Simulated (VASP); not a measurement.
# Cs3Sb (Fm-3m) in VASP: further runs

Runs on Cs3Sb. Level: r2SCAN. Tasks: G0W0 quasiparticle levels.

Program: VASP 6.6.1. These are calculated values, not measurements. Logs are shortened: lines on timing, memory, paths and dates and some standing lists are left out, and cuts for length are marked.

### 1 The cell of the first run

The structure is cubic, space group Fm-3m (No. 225). The conventional cell has a = 9.215 Å, b = 9.215 Å, c = 9.215 Å, α = 90.00°, β = 90.00°, γ = 90.00°. Within 5.2 Å of Cs (site symmetry -43m) lie 4 Sb at 3.99 Å and 10 Cs at 3.99 to 4.61 Å. Cs (site symmetry m-3m) has 8 Cs at 3.99 Å and 6 Sb at 4.61 Å within 5.2 Å. Within 5.2 Å of Sb (site symmetry m-3m) lie 14 Cs at 3.99 to 4.61 Å.

### 2 G0W0 quasiparticle levels, r2SCAN

File POSCAR:

```
Cs3Sb
1.0
    0.0000000000      4.6072601608      4.6072601608
    4.6072601608      0.0000000000      4.6072601608
    4.6072601608      4.6072601608      0.0000000000
Cs Sb
3 1
Direct
    0.7500000000      0.7500000000      0.7500000000
    0.2500000000      0.2500000000      0.2500000000
    0.5000000000      0.5000000000      0.5000000000
    0.0000000000      0.0000000000      0.0000000000
```

File INCAR.step1:

```
PREC     = Accurate       # precision mode
ENCUT    = 500            # plane-wave cutoff, eV
EDIFF    = 1E-8           # SCF threshold, eV
ISMEAR   = 0              # smearing method
SIGMA    = 0.01           # smearing width, eV
LREAL    = False          # projectors in reciprocal space
LASPH    = True           # aspherical terms in the spheres
NELM     = 80             # most SCF steps
ALGO     = Normal         # electronic algorithm
LWAVE    = True           # write WAVECAR
LCHARG   = False          # write CHGCAR
METAGGA  = R2SCAN         # meta-GGA
LMIXTAU  = True
```

File INCAR.step2:

```
PREC     = Accurate       # precision mode
ENCUT    = 500            # plane-wave cutoff, eV
EDIFF    = 1E-8           # SCF threshold, eV
ISMEAR   = 0              # smearing method
SIGMA    = 0.01           # smearing width, eV
LREAL    = False          # projectors in reciprocal space
LASPH    = True           # aspherical terms in the spheres
NELM     = 1              # most SCF steps
ALGO     = Exact          # electronic algorithm
LWAVE    = True           # write WAVECAR
LCHARG   = False          # write CHGCAR
METAGGA  = R2SCAN         # meta-GGA
LMIXTAU  = True         
NBANDS   = 756            # bands
LOPTICS  = True           # frequency-dependent dielectric function
ISTART   = 1
```

File INCAR.step3:

```
PREC     = Accurate       # precision mode
ENCUT    = 500            # plane-wave cutoff, eV
EDIFF    = 1E-8           # SCF threshold, eV
ISMEAR   = 0              # smearing method
SIGMA    = 0.01           # smearing width, eV
LREAL    = False          # projectors in reciprocal space
LASPH    = True           # aspherical terms in the spheres
ALGO     = EVGW0          # electronic algorithm
LWAVE    = False          # write WAVECAR
LCHARG   = False          # write CHGCAR
METAGGA  = R2SCAN         # meta-GGA
LMIXTAU  = True         
NELMGW   = 1            
NBANDS   = 756            # bands
ENCUTGW  = 140.0          # cutoff of the response function
NOMEGA   = 48             # frequency points
PRECFOCK = Fast         
ISTART   = 1            
NBANDSGW = 29
```

File KPOINTS:

```
Automatic mesh
0
Gamma
  2 2 2
```

Potentials or basis: VASP PAW PBE potentials, release 64 (Cs_sv_GW, Sb_d_GW).

Command:

```
cat potpaw_PBE.64/Cs_sv_GW/POTCAR potpaw_PBE.64/Sb_d_GW/POTCAR > POTCAR
cp INCAR.step1 INCAR
mpirun -np 1 vasp_std > vasp.out
cp INCAR.step2 INCAR
mpirun -np 1 vasp_std > vasp.out
cp INCAR.step3 INCAR
mpirun -np 1 vasp_std > vasp.out
```

OUTCAR:

```text
PREC = Accurate
   ENCUT = 500
   EDIFF = 1E-8
   ISMEAR = 0
   LREAL = False
   LASPH = True
   METAGGA = R2SCAN
   NELMGW = 1
   ENCUTGW = 140.0
   PRECFOCK = Fast
   ISTART = 1

 ion  position               nearest neighbor table
   1  0.750  0.750  0.750-
   2  0.250  0.250  0.250-
   3  0.500  0.500  0.500-
   4  0.000  0.000  0.000-

  LATTYP: Found a face centered cubic cell.
 ALAT       =     9.2145203216

  Lattice vectors:

 A1 = (   0.0000000000,   4.6072601608,   4.6072601608)
 A2 = (   4.6072601608,   0.0000000000,   4.6072601608)
 A3 = (   4.6072601608,   4.6072601608,   0.0000000000)

Analysis of symmetry for initial positions (statically):
=====================================================================
 Subroutine PRICEL returns:
 Original cell was already a primitive cell.

 Routine SETGRP: Setting up the symmetry group for a
 face centered cubic supercell.

 Subroutine GETGRP returns: Found 48 space group operations
 (whereof 48 operations were pure point group operations)
 out of a pool of 48 trial point group operations.

The static configuration has the point symmetry O_h .

Analysis of symmetry for dynamics (positions and initial velocities):
=====================================================================
 Subroutine PRICEL returns:
 Original cell was already a primitive cell.

 Routine SETGRP: Setting up the symmetry group for a
 face centered cubic supercell.

 Subroutine GETGRP returns: Found 48 space group operations
 (whereof 48 operations were pure point group operations)
 out of a pool of 48 trial point group operations.

The dynamic configuration has the point symmetry O_h .

 Subroutine INISYM returns: Found 48 space group operations
 (whereof 48 operations are pure point group operations),
 and found     1 'primitive' translations

----------------------------------------------------------------------------------------

                                     Primitive cell

  volume of cell :     195.5952

  direct lattice vectors                    reciprocal lattice vectors
     0.000000000  4.607260161  4.607260161    -0.108524369  0.108524369  0.108524369
     4.607260161  0.000000000  4.607260161     0.108524369 -0.108524369  0.108524369
     4.607260161  4.607260161  0.000000000     0.108524369  0.108524369 -0.108524369

  length of vectors
     6.515649805  6.515649805  6.515649805     0.187969720  0.187969720  0.187969720

  position of ions in fractional coordinates (direct lattice)
     0.750000000  0.750000000  0.750000000
     0.250000000  0.250000000  0.250000000
     0.500000000  0.500000000  0.500000000
     0.000000000  0.000000000  0.000000000

  ion indices of the primitive-cell ions
   primitive index   ion index
                 1           1
                 2           2
                 3           3
                 4           4

----------------------------------------------------------------------------------------

 KPOINTS: Automatic mesh

Automatic generation of k-mesh.
 Grid dimensions read from file:
 generate k-points for:    2    2    2

 Generating k-lattice:

  Cartesian coordinates                     Fractional coordinates (reciprocal lattice)
    -0.054262184  0.054262184  0.054262184     0.500000000  0.000000000  0.000000000
     0.054262184 -0.054262184  0.054262184     0.000000000  0.500000000  0.000000000
     0.054262184  0.054262184 -0.054262184     0.000000000  0.000000000  0.500000000

  Length of vectors
     0.093984860  0.093984860  0.093984860

  Shift w.r.t. Gamma in fractional coordinates (k-lattice)
     0.000000000  0.000000000  0.000000000

 Subroutine IBZKPT returns following result:
 ===========================================

 Found      3 irreducible k-points:

 Following reciprocal coordinates:
            Coordinates               Weight
  0.000000  0.000000  0.000000      1.000000
  0.500000  0.000000  0.000000      4.000000
  0.500000  0.500000  0.000000      3.000000
   k-points           NKPTS =      3   k-points in BZ     NKDIM =      8   number of bands    NBANDS=    756
   number of dos      NEDOS =    301   number of ions     NIONS =      4
   total plane-waves  NPLWV = 110592
   dimension x,y,z NGX =    48 NGY =   48 NGZ =   48
   dimension x,y,z NGXF=    96 NGYF=   96 NGZF=   96
   ions per type =               3   1
   NGX,Y,Z   is equivalent  to a cutoff of  12.25, 12.25, 12.25 a.u.
   NGXF,Y,Z  is equivalent  to a cutoff of  24.49, 24.49, 24.49 a.u.
 SYSTEM =  unknown system
   PREC   = accura    normal or accurate (medium, high low for compatibility)
   ISTART =      1    job   : 0-new  1-cont  2-samecut
   ICHARG =      0    charge: 1-file 2-atom 10-const
   ISPIN  =      1    spin polarized calculation?
   LNONCOLLINEAR =      F non collinear calculations
   LSORBIT =      F    spin-orbit coupling
   LASPH  =      T    aspherical Exc in radial PAW
   ENCUT  =  500.0 eV  36.75 Ry    6.06 a.u.  11.88 11.88 11.88*2*pi/ulx,y,z
   NELM   =     60;   NELMIN=  2; NELMDL=  0     # of ELM steps
   EDIFF  = 0.1E-07   stopping-criterion for ELM
   LREAL  =      F    real-space projection
   EDIFFG = 0.1E-06   stopping-criterion for IOM
   NSW    =      0    number of steps for IOM
   IBRION =     -1    ionic relax: 0-MD 1-quasi-New 2-CG
   NFREE  =      0    steps in history (QN), initial steepest desc. (CG)
   ISIF   =      0    stress and relaxation
   ISYM   =      3    0-nonsym 1-usesym 2-fastsym
   POTIM  = 0.5000    time-step for ionic-motion
   TEBEG  =    0.0;   TEEND  =   0.0 temperature during run
   PSTRESS=    0.0 pullay stress
   NELECT =      42.0000    total number of electrons
   NUPDOWN=      -1.0000    fix difference up-down
   EMIN   =  10.00;   EMAX   =-10.00  energy-range for DOS
   EFERMI =   0.00;   METHOD = LEGACY
   ISMEAR =     0;   SIGMA  =   0.01  broadening in eV -4-tet -1-fermi 0-gaus
   EFERMI_NEDOS =   21; number of points for ismear=-14 and -15
   IALGO  =     38    algorithm
   IMIX   =      4    mixing-type and parameters
     AMIX     =   0.40;   BMIX     =  1.00
     AMIX_MAG =   1.60;   BMIX_MAG =  1.00
  volume/ion in A,a.u.               =      48.90       329.99
  Fermi-wavevector in a.u.,A,eV,Ry     =   0.980329  1.852553 13.075811  0.961045
  Thomas-Fermi vector in A             =   2.111251
   LORBIT       =      0    0 simple, 1 ext, 2 COOP (PROOUT), +10 PAW based schemes
   METAGGA = R2SCAN    functional components
   LHFCALC =     T    Hartree Fock is set to
   PRECFOCK=fast      Normal, Fast or Accurate (Low or Medium for compatibility)
   ENCUT4O =  -1.0   cutoff for four orbital integrals eV
   NKREDX  =     1    reduce k-point grid by
   NKREDY  =     1    reduce k-point grid by
   NKREDZ  =     1    reduce k-point grid by
   AEXX    =    1.0000 exact exchange contribution
   HFSCREEN=    0.0000 screening length (either q_TF or 0.3 A-1)
   HFSCREENC=   0.0000 screening length for correlation (either q_TF or 0.3 A-1)
   ENCUTFOCK=  -1.0 apply spherical cutoff to Coloumb kernel
   IVDW    =     0    specifies the selected vdW correction
   LEPSILON=     F    determine dielectric tensor
   LRPA    =     F    only Hartree local field effects (RPA)
   LRPAFORCE           =     F    calculate RPA forces
   ENCUTGW             = 140.0    cutoff for response function in eV
   ENCUTGWSOFT         = 112.0    soft cutoff for Coulomb kernel in GW response function in eV
   ENCUTLF             =  -1.0    cutoff for local field effects
   NELMGW              =     1    number of iterations in solving QP/BSE equation
   NELMHF              =     1    number of iterations in the inner HF iteration
   NKREDLFX            =     1    NKREDLFY  =   1   NKREDLFZ  =   1
 non-spin polarized calculation
 Gauss-broadening in eV      SIGMA  =   0.01
  energy-cutoff  :      500.00
  volume of cell :      195.60
 maximum number of plane-waves:      4992
 NGX is ok and might be reduce to    48
  NGX = 28; NGY = 28; NGZ = 28
   NGX = 23   NGY = 23   NGZ = 23
 maximum number of plane-waves:       754
 NGX is ok and might be reduce to    28

 QP shifts <psi_nk| G(iteration)W_0 |psi_nk>: iteration 1
 for sc-GW calculations column KS-energies equals QP-energies in previous step
 and V_xc(KS)=  KS-energies - (<T + V_ion + V_H > + <T+V_H+V_ion>^1  + <V_x>^1)

 k-point   1 :       0.0000    0.0000    0.0000
  band No.  KS-energies  QP-energies   sigma(KS)   V_xc(KS)     V^pw_x(r,r')   Z            occupation Imag(sigma)

      1     -24.2940     -26.1058     -22.3241     -19.5146     -28.9919       0.6449       2.0000       0.7211
      2     -24.2940     -26.1058     -22.3241     -19.5146     -28.9919       0.6449       2.0000       0.7211
      3     -24.2940     -26.1058     -22.3241     -19.5146     -28.9919       0.6449       2.0000       0.7211
      4     -24.2900     -26.0999     -22.3186     -19.5161     -28.9963       0.6458       2.0000       0.7261
      5     -24.2900     -26.0999     -22.3186     -19.5161     -28.9963       0.6458       2.0000       0.7261
      6     -21.2699     -21.3957     -15.2062     -15.0002     -22.7065       0.6110       2.0000       1.3946
[... 21 lines left out ...]
     28       8.5813       8.6745      -8.5686      -8.6945      -4.2527       0.7402       0.0000      -0.3499
     29       8.5813       8.6745      -8.5686      -8.6945      -4.2527       0.7402       0.0000      -0.3499

 k-point   2 :       0.5000    0.0000    0.0000
  band No.  KS-energies  QP-energies   sigma(KS)   V_xc(KS)     V^pw_x(r,r')   Z            occupation Imag(sigma)

      1     -24.2940     -26.1002     -22.3241     -19.5146     -28.9920       0.6429       2.0000       0.7211
      2     -24.2940     -26.1002     -22.3241     -19.5146     -28.9920       0.6429       2.0000       0.7211
      3     -24.2940     -26.1002     -22.3241     -19.5146     -28.9920       0.6429       2.0000       0.7211
      4     -24.2900     -26.0945     -22.3187     -19.5161     -28.9964       0.6439       2.0000       0.7261
      5     -24.2900     -26.0945     -22.3187     -19.5161     -28.9964       0.6439       2.0000       0.7261
      6     -21.2567     -21.3801     -15.2220     -15.0207     -22.7154       0.6130       2.0000       1.3814
[... 21 lines left out ...]
     28       7.0133       7.0548      -8.3822      -8.4384      -4.3754       0.7368       0.0000      -0.2488
     29       7.3474       7.4812      -7.5749      -7.7546      -3.6489       0.7444       0.0000      -0.2342

 k-point   3 :       0.5000    0.5000    0.0000
  band No.  KS-energies  QP-energies   sigma(KS)   V_xc(KS)     V^pw_x(r,r')   Z            occupation Imag(sigma)

      1     -24.2940     -26.0793     -22.3240     -19.5146     -28.9918       0.6354       2.0000       0.7211
      2     -24.2940     -26.0793     -22.3240     -19.5146     -28.9918       0.6354       2.0000       0.7211
      3     -24.2940     -26.0793     -22.3240     -19.5146     -28.9918       0.6354       2.0000       0.7211
      4     -24.2900     -26.0735     -22.3185     -19.5161     -28.9963       0.6364       2.0000       0.7261
      5     -24.2900     -26.0735     -22.3185     -19.5161     -28.9963       0.6364       2.0000       0.7261
      6     -21.2524     -21.3754     -15.2272     -15.0275     -22.7180       0.6161       2.0000       1.3772
[... 21 lines left out ...]
     28       6.6324       6.6788      -7.8125      -7.8752      -3.9139       0.7379       0.0000      -0.2134
     29       8.1000       8.1380      -8.6022      -8.6539      -4.4242       0.7351       0.0000      -0.3050
```

Wall time 19 min (1 thread of AMD EPYC 9R45 (Zen 5), shared host); peak memory 3 GiB.

Results:

- Quasiparticle gap: 1.62 eV
- Least direct quasiparticle gap: 2.01 eV
- Band gap of the starting levels on the mesh: 1.22 eV
- Least direct gap of the starting levels on the mesh: 1.44 eV

Caveat: the k points lie up to 0.59 Å⁻¹ apart; bands, screening cutoff and mesh are small and nothing is extrapolated, so the quasiparticle values aren't converged; spin-orbit coupling is left out, which moves the levels of the heavy elements.

(Part 1 of 2 ends here.)
